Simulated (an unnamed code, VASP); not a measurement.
# MnSe in two plane-wave programs, part 2 of 2

Aim: how closely do two programs agree when they are given the same cell, functional and k mesh?  The cell comes out of the VASP series on this material, whose earlier steps may have relaxed, scaled or displaced it; both programs get it as it stands.

VASP 6.6.1 and the unnamed code.

So far: Starting point; VASP: relaxation of cell and atoms, LDA.

## Step 3: unnamed code: relaxation of cell and atoms, LDA

Level of this step: the unnamed code beside VASP: Kohn-Sham DFT, plane waves, LDA (unnamed code).

The unnamed code runs on its default PAW (the set named soft_2) files.

The same cell, functional (in two slightly different forms), mesh and smearing now go to the unnamed code, which takes its cutoff from its data sets.

Input file input.yaml:

```yaml
crystal:
  lattice:
    - [0.0, 2.5904636321, 2.5904636321]
    - [2.5904636321, 0.0, 2.5904636321]
    - [5.2025686491, 5.2025686491, -0.021641385]
  atoms:
    - { symbol: Se, position: [0.5, 0.5, 0.25] }
    - { symbol: Se, position: [0.5, 0.5, 0.75] }
    - { symbol: Mn, position: [0.0, 0.0, 0.0], spin: 4.0 }
    - { symbol: Mn, position: [0.0, 0.0, 0.5], spin: -4.0 }
hamiltonian:
  xc: lda
  pseudopotentials: { kind: paw }
magnetization:
  spin_polarized: true
kpoints:
  mp_grid: { grid: [8, 8, 8] }
scf:
  occupations: { method: gaussian, width: 0.03 }
relax:
  f_tol: 0.01
  max_steps: 60
  cell: { stress_tol: 0.05 }
output:
  forces: true
  stress: true
  write_density: true
  write_potential: true
  elf: true
  volumetric_format: npy
```

The run is started by

```bash
> dft run input.yaml --threads 4 --pin off --max-ram 9216MiB --backend cpu --events-out ev --progress --plain --runs-dir out
```

Numbers of over 12 decimals in the logs are rounded to 6 here.

Output:

```text
Engine: dft, aarch64-unknown-linux-gnu
Pseudopotentials: kind: paw
Pseudopotential: Se, paw, valence charge 16, recommended cutoff 420 eV (normal), Se.paw
Pseudopotential: Mn, paw, valence charge 15, recommended cutoff 420 eV (normal), Mn.paw
Functional definition: SPW92
  exchange = slater_x
  correlation = pw_c
Crystal: 4 atoms, lattice volume = 69.969 Å³
Basis set: ecut = 420 eV, 1377 PW (Γ)
Bands: 42, of which v1, the nominal top of the filled ones, is band 31 counted from 1 (30 counted from 0)
Symmetry: 12 space group operations
Space group: R-3m (ITA 166), of the structure as read, at distance tolerance 4.1e-5 Å
Magnetic group: BNS 166.102 (UNI 1332), of the structure as read, at distance tolerance 4.1e-5 Å
k-points: 65 of 512
Non-local potential: Se, projectors of the file, l = 0: 2, l = 1: 2, l = 2: 3, l = 3: 1
Non-local potential: Mn, projectors of the file, l = 0: 3, l = 1: 2, l = 2: 3, l = 3: 1
PAW form: soft (Blöchl's): semilocal exchange-correlation on the pseudo side does not see the compensation charge
PAW frozen core: Se, regenerated for the run's functional, and the local potential with it (the file was generated under x = pbe(κ = 0.804, μ = 0.219515), c = pbe(β = 0.066725))
PAW frozen core: Mn, regenerated for the run's functional, and the local potential with it (the file was generated under x = pbe(κ = 0.804, μ = 0.219515), c = pbe(β = 0.066725))
PAW one-centre angular grid: Se, 590 points (default); XC on 64 Gauss nodes
PAW one-centre angular grid: Mn, 590 points (default); XC on 64 Gauss nodes
Initial density: superposition of atomic densities (chi_scale 0.1, normalization cell, long waves kept (reshape's long-wave potential 0.00 eV rms))
Starting moments: Σ|m| = 8 μB on 2 of 4 sites
Starting magnetic order: antiferromagnet; a translation exchanges its spin sublattices: spin-degenerate at every k-point
Initial wavefunctions: pseudopotential atomic-orbital guess
Functional: x = slater, c = lda
SCF iter   1: F=—  HF=-18449.762326 eV  |F-HF|=—  |Δ(HF+E_count)|=         —  Δρ=7.77e-2 (↑7.77e-2 ↓7.77e-2)  dr2=1.64e1  dr2_m=3.43e-1  M=0.000 μB ∫|m|=7.788 μB  β_m=0.30  ethr=3.10e-3  ⟨swp⟩=4.8  Hψ=9336  notcnv=0  defer=4
Mixer restart at iter 1: flushing history
preconditioner: auto → Kerker (q_TF=auto, 2.674 Å⁻¹)  [metal: Δε(μ)=0.002 eV  Ē_g=8.639 eV  σ=0.030 eV  W_gap=0.05  n_scr=28 (ndim 8)  ℏωp=22.6 eV  f_vac=0.000  D(μ)=4.39/eV (n_scr^D=36)]
spin=Collinear: Kerker preconditioning applied to the charge; magnetization (m = ρ↑ − ρ↓) channel mixes plain (no charge-response kernel on spin).
SCF iter   2: F=—  HF=-18449.682630 eV  |F-HF|=—  |Δ(HF+E_count)|=   7.97e-2  Δρ=3.54e-2 (↑3.54e-2 ↓3.54e-2)  dr2=4.32e0  dr2_m=9.11e-2  M=0.000 μB ∫|m|=7.917 μB  β_m=0.41  ethr=3.10e-3  ⟨swp⟩=3.0  Hψ=5906  notcnv=0  defer=313
SCF iter   3: F=—  HF=-18449.648697 eV  |F-HF|=—  |Δ(HF+E_count)|=   3.39e-2  Δρ=1.32e-2 (↑1.32e-2 ↓1.32e-2)  dr2=6.88e-1  dr2_m=5.55e-3  M=0.000 μB ∫|m|=7.989 μB  β_m=0.61  ethr=3.10e-3  ⟨swp⟩=2.7  Hψ=4105  notcnv=0  defer=309
SCF iter   4: F=—  HF=-18449.369500 eV  |F-HF|=—  |Δ(HF+E_count)|=   2.79e-1  Δρ=7.01e-3 (↑7.01e-3 ↓7.01e-3)  dr2=6.85e-2  dr2_m=1.32e-3  M=0.000 μB ∫|m|=8.109 μB  β_m=0.81  ethr=1.11e-3  ⟨swp⟩=3.1  Hψ=4426  notcnv=0  defer=286
SCF iter   5: F=—  HF=-18449.433829 eV  |F-HF|=—  |Δ(HF+E_count)|=         —  Δρ=4.04e-3 (↑4.04e-3 ↓4.04e-3)  dr2=8.58e-3  dr2_m=8.41e-3  M=0.000 μB ∫|m|=8.229 μB  β_m=0.81  ethr=1.10e-4  ⟨swp⟩=3.1  Hψ=4151  notcnv=0  defer=284
Mixer restart at iter 5: flushing history
SCF iter   6: F=—  HF=-18449.435435 eV  |F-HF|=—  |Δ(HF+E_count)|=   1.61e-3  Δρ=1.46e-3 (↑1.46e-3 ↓1.46e-3)  dr2=6.61e-4  dr2_m=1.15e-3  M=0.000 μB ∫|m|=8.237 μB  β_m=0.90  ethr=1.38e-5  ⟨swp⟩=2.0  Hψ=4876  notcnv=0  defer=284
SCF iter   7: F=—  HF=-18449.435521 eV  |F-HF|=—  |Δ(HF+E_count)|=   8.66e-5  Δρ=8.58e-4 (↑8.58e-4 ↓8.58e-4)  dr2=1.67e-3  dr2_m=2.30e-5  M=0.000 μB ∫|m|=8.240 μB  β_m=0.72  ethr=1.07e-6  ⟨swp⟩=2.0  Hψ=5329  notcnv=0  defer=284
SCF iter   8: F=—  HF=-18449.434723 eV  |F-HF|=—  |Δ(HF+E_count)|=   7.98e-4  Δρ=1.56e-4 (↑1.56e-4 ↓1.56e-4)  dr2=4.68e-5  dr2_m=7.98e-7  M=0.000 μB ∫|m|=8.239 μB  β_m=0.86  ethr=1.07e-6  ⟨swp⟩=2.0  Hψ=5113  notcnv=0  defer=284
SCF iter   9: F=—  HF=-18449.434745 eV  |F-HF|=—  |Δ(HF+E_count)|=   2.19e-5  Δρ=9.32e-5 (↑9.32e-5 ↓9.32e-5)  dr2=6.50e-6  dr2_m=4.04e-6  M=0.000 μB ∫|m|=8.237 μB  β_m=0.81  ethr=7.55e-8  ⟨swp⟩=2.0  Hψ=4524  notcnv=0  defer=284
SCF iter  10: F=—  HF=-18449.434740 eV  |F-HF|=—  |Δ(HF+E_count)|=   4.73e-6  Δρ=2.53e-5 (↑2.53e-5 ↓2.53e-5)  dr2=2.04e-6  dr2_m=1.33e-8  M=0.000 μB ∫|m|=8.236 μB  β_m=0.90  ethr=1.05e-8  ⟨swp⟩=2.0  Hψ=4419  notcnv=0  defer=284
SCF iter  11: F=—  HF=-18449.434741 eV  |F-HF|=—  |Δ(HF+E_count)|=   5.59e-7  Δρ=1.71e-5 (↑1.71e-5 ↓1.71e-5)  dr2=5.56e-7  dr2_m=7.93e-9  M=0.000 μB ∫|m|=8.237 μB  β_m=0.95  ethr=3.29e-9  ⟨swp⟩=2.0  Hψ=3276  notcnv=0  defer=284
SCF iter  12: F=—  HF=-18449.434741 eV  |F-HF|=—  |Δ(HF+E_count)|=   4.93e-8  Δρ=1.76e-6 (↑1.76e-6 ↓1.76e-6)  dr2=3.70e-9  dr2_m=1.33e-9  M=0.000 μB ∫|m|=8.237 μB  β_m=0.98  ethr=8.97e-10  ⟨swp⟩=2.0  Hψ=3470  notcnv=0  defer=284
SCF iter  13: F=-18449.434741 eV  HF=-18449.434741 eV  |F-HF|=9.46e-11  |Δ(HF+E_count)|=  3.75e-10  Δρ=3.56e-7 (↑3.56e-7 ↓3.56e-7)  dr2=1.38e-10  dr2_m=4.43e-11  M=0.000 μB ∫|m|=8.237 μB  ethr=5.96e-12  ⟨swp⟩=4.9  Hψ=12902  notcnv=0
SCF 1 converged in 13 iterations: F = -18449.434741 eV  dr2 = 1.38e-10
  greatest PAW one-centre occupation: 1.004 electrons in one spin orbital (limit 2), on the Mn atom at site 3 (counted from 0), in its partial waves of l = 1
relax step   1: F+E_penalty+E_count = -18449.43474086 eV  Δ(F+E_penalty+E_count) = +0.000e0 eV  max|allowed force component| = 2.524e-29 eV/Å  Δτ_max = 0.0000 Å  P = +0.492 GPa  Ω = 69.969 Å³  (13 SCF iters, dr2 threshold 1.00e-7 eV, accepted)
[...]
relax step   2: F+E_penalty+E_count = -18449.43557461 eV  Δ(F+E_penalty+E_count) = -8.337e-4 eV  max|allowed force component| = 1.008e-28 eV/Å  Δτ_max = 0.0000 Å  P = +0.118 GPa  Ω = 70.355 Å³  energy of the carried Pulay correction = -1.003e-4 eV  (6 SCF iters, dr2 threshold 4.00e-7 eV, accepted)
[...]
relax step   3: F+E_penalty+E_count = -18449.43560798 eV  Δ(F+E_penalty+E_count) = -3.337e-5 eV  max|allowed force component| = 2.011e-28 eV/Å  Δτ_max = 0.0000 Å  P = -0.001 GPa  Ω = 70.479 Å³  energy of the carried Pulay correction = -1.324e-4 eV  (6 SCF iters, dr2 threshold 5.24e-8 eV, accepted)
[...]
relax step   4: F+E_penalty+E_count = -18449.43574863 eV  Δ(F+E_penalty+E_count) = -1.406e-4 eV  max|allowed force component| = 1.257e-29 eV/Å  Δτ_max = 0.0000 Å  P = +0.000 GPa  Ω = 70.479 Å³  stress off target by 5.11e-3 GPa  SCF on the basis re-selected at this cell (its energy is not comparable with the rows above)  (8 SCF iters)
basis re-selected at this cell: Δ(F+E_penalty+E_count) = -1.406e-4 eV, ΔP = +0.001 GPa vs the last step (what re-selecting the basis moved, of the pressure what is left beyond the Pulay correction that the steps carried, after the strain that the cell walked since its last selection, with what the two solves' SCF thresholds leave and, on support functions, any second-order correction that the steps lacked; it is no m [...]
SCF converged after 8 iterations
Magnetization: 0.0000 μB (31.0000 up, 31.0000 down)
Absolute magnetization: 8.2856 μB (∫|ρ↑−ρ↓|, with the PAW one-centre terms)
Spin contamination: 4.3709 ħ² per cell (⟨S²⟩ above its minimum at these occupations)
Per-site moments (μB) at R_I (Å): [(7.478455296528937e-16, 1.073388), (-7.502940290915321e-16, 1.073388), (3.884236, 1.073388), (-3.884236, 1.073388)]
Free energy (F): -18449.435749 eV
Harris-Foulkes:  -18449.435749 eV  (|F-HF|=3.64e-12)
Internal energy: -18449.435463 eV  (E = F + TS)
E sigma→0 (E₀):  -18449.435606 eV
Entropy (-TS):   -0.000286 eV (-0.071 meV/atom)
Fermi energy:    12.907206 eV
--- Per-component energies (eV) ---
  E_band       = -1185.702907
  E_kinetic    = 847.093978
  E_local      = -8315.677529  (includes V_loc(G=0)·N_el)
  E_nonlocal   = -666.650506
  E_hartree    = 3812.156038
  E_xc         = -430.794424
  E_vxc        = -484.770877  (∫ρ·V_xc dr)
  E_paw        = -6151.658887  (= ΣΔE_a)
  E_vpaw       = -190.008751  (= ΣTr[D̂ρ^β])
  E_aug_tail   = -0.001195  (compensation charges beyond the density's cutoff)
  E_ewald      = -7549.105568
  E_core_change = 5.202631  (= ΣΔE_core)
  E_smearing   = -0.000286  (= −TS)
  E_closure    = -0.000000  (closes the sum)
  Σ components = -18449.435749   (vs F -18449.435749, Δ=0.00e0)
--- Forces (eV/Å), atoms counted from 1 ---
  atom   1  Se     0.00000000     0.00000000    -0.00000000
  atom   2  Se    -0.00000000    -0.00000000     0.00000000
  atom   3  Mn     0.00000000    -0.00000000    -0.00000000
  atom   4  Mn     0.00000000     0.00000000    -0.00000000
  max |Σ_I F_I| component: 2.73e-29 eV/Å
--- Stress (GPa, compression-positive) ---
        0.000160       0.002476      -0.002476
        0.002476       0.000160      -0.002476
       -0.002476      -0.002476       0.000160
  P = ⅓ Tr σ = 0.0002 GPa (0.002 kbar)
--- Band table (eV; the first three rows and the last of 130) ---
  k-point 0 ↑: bands = [... 27 lower, 11.3780, 11.5930, 11.5930, 11.5966, 13.3586, 13.3586, 13.4798, 15.3406, ... 7 higher]
  k-point 1 ↑: bands = [... 27 lower, 10.9842, 11.2718, 12.0101, 12.0101, 13.3481, 13.3481, 13.4874, 15.4363, ... 7 higher]
  k-point 2 ↑: bands = [... 27 lower, 10.5630, 10.7914, 12.4955, 12.4955, 13.3222, 13.3222, 13.4472, 15.2050, ... 7 higher]
  k-point 64 ↓: bands = [... 27 lower, 10.5314, 10.7188, 11.4007, 12.0030, 13.6164, 13.6904, 13.8890, 14.0341, ... 7 higher]
--- Relaxed structure (3 steps of the walk, 3 accepted, 1 SCFs on fresh bases) ---
  F+E_penalty+E_count = -18449.43574863 eV   max|allowed force component| = 1.257e-29 eV/Å   (the final SCF, on the basis selected at the relaxed cell)
  cell:  # Å, volume = 70.4788 Å³
    - [1.2477382842213114e-11, 2.601959, 2.601959]
    - [2.601959, 1.2477382842213114e-11, 2.601959]
    - [5.204693, 5.204693, -0.00077435]
  atoms:
    - { symbol: Se, position: [0.500000, 0.500000, 0.25] }
    - { symbol: Se, position: [0.500000, 0.500000, 0.75] }
    - { symbol: Mn, position: [0, 0, 0] }
    - { symbol: Mn, position: [0, 0, 0.5] }
```

It took 17 s on 4 threads of Arm Neoverse V1, shared host; peak memory 0.6 GiB; 62 s of CPU time.

## Step 4: Side by side

Known differences besides the PAW data sets themselves: the two LDA forms differ slightly; both relaxations stop at a tolerance, which leaves soft axes loose, and VASP keeps its plane-wave basis; the data sets hold 62 valence electrons in the unnamed code (default PAW (the set named soft_2) files) and 38 in VASP; the cutoff is 420 eV in the unnamed code and 450 eV in VASP; the unnamed code makes its cores anew for this functional, VASP keeps those of its LDA data sets; the unnamed code adds a Pulay correction to the stress that steers its cell, VASP none; site moments are counted in spheres of each program's own size. Total energies have different zeros and are not compared.

The two programs side by side:

```
                                         quantity  unnamed  VASP  difference
                                      volume (Å³)   70.48  69.69     +1.13 %
edge a after relaxation, in the typed setting (Å)   3.680  3.659     +0.56 %
edge c after relaxation, in the typed setting (Å)   7.361  7.347     +0.19 %
                               moment on Mn4 (μB)   -3.88  -3.85       -0.04
                               moment on Mn3 (μB)    3.88   3.85       +0.04
```

The walks stopped with 0.00 GPa left in the unnamed code and 0.05 GPa in VASP; each walk ends within a tolerance, so the volume difference is uncertain by about these residues over the bulk modulus, most in soft cells.

## Step 5: What came out

* difference in volume (relaxation of cell and atoms, LDA): 1.1 %

**Reading.** The difference in volume is 1.1 % (relaxation of cell and atoms, LDA), within the 1.2 % picked in this series as the mark of a large difference, as far as the stopping tolerances let one tell. Differences of this kind measure data sets and numerical settings, not the functional's error against experiment.

[Lines on the potential files, build, host, timing and source positions are cut from VASP's logs without a mark.]

[Logs are printed without paths, hosts, clocks, repeated set-up lines and the standing remarks that a program may print on its own settings, such as how far it seeks lower states.]

[Hosts, paths, dates, database ids (printed as entryN), source tags and the programs' standing remarks are cut or masked in the printed files.]
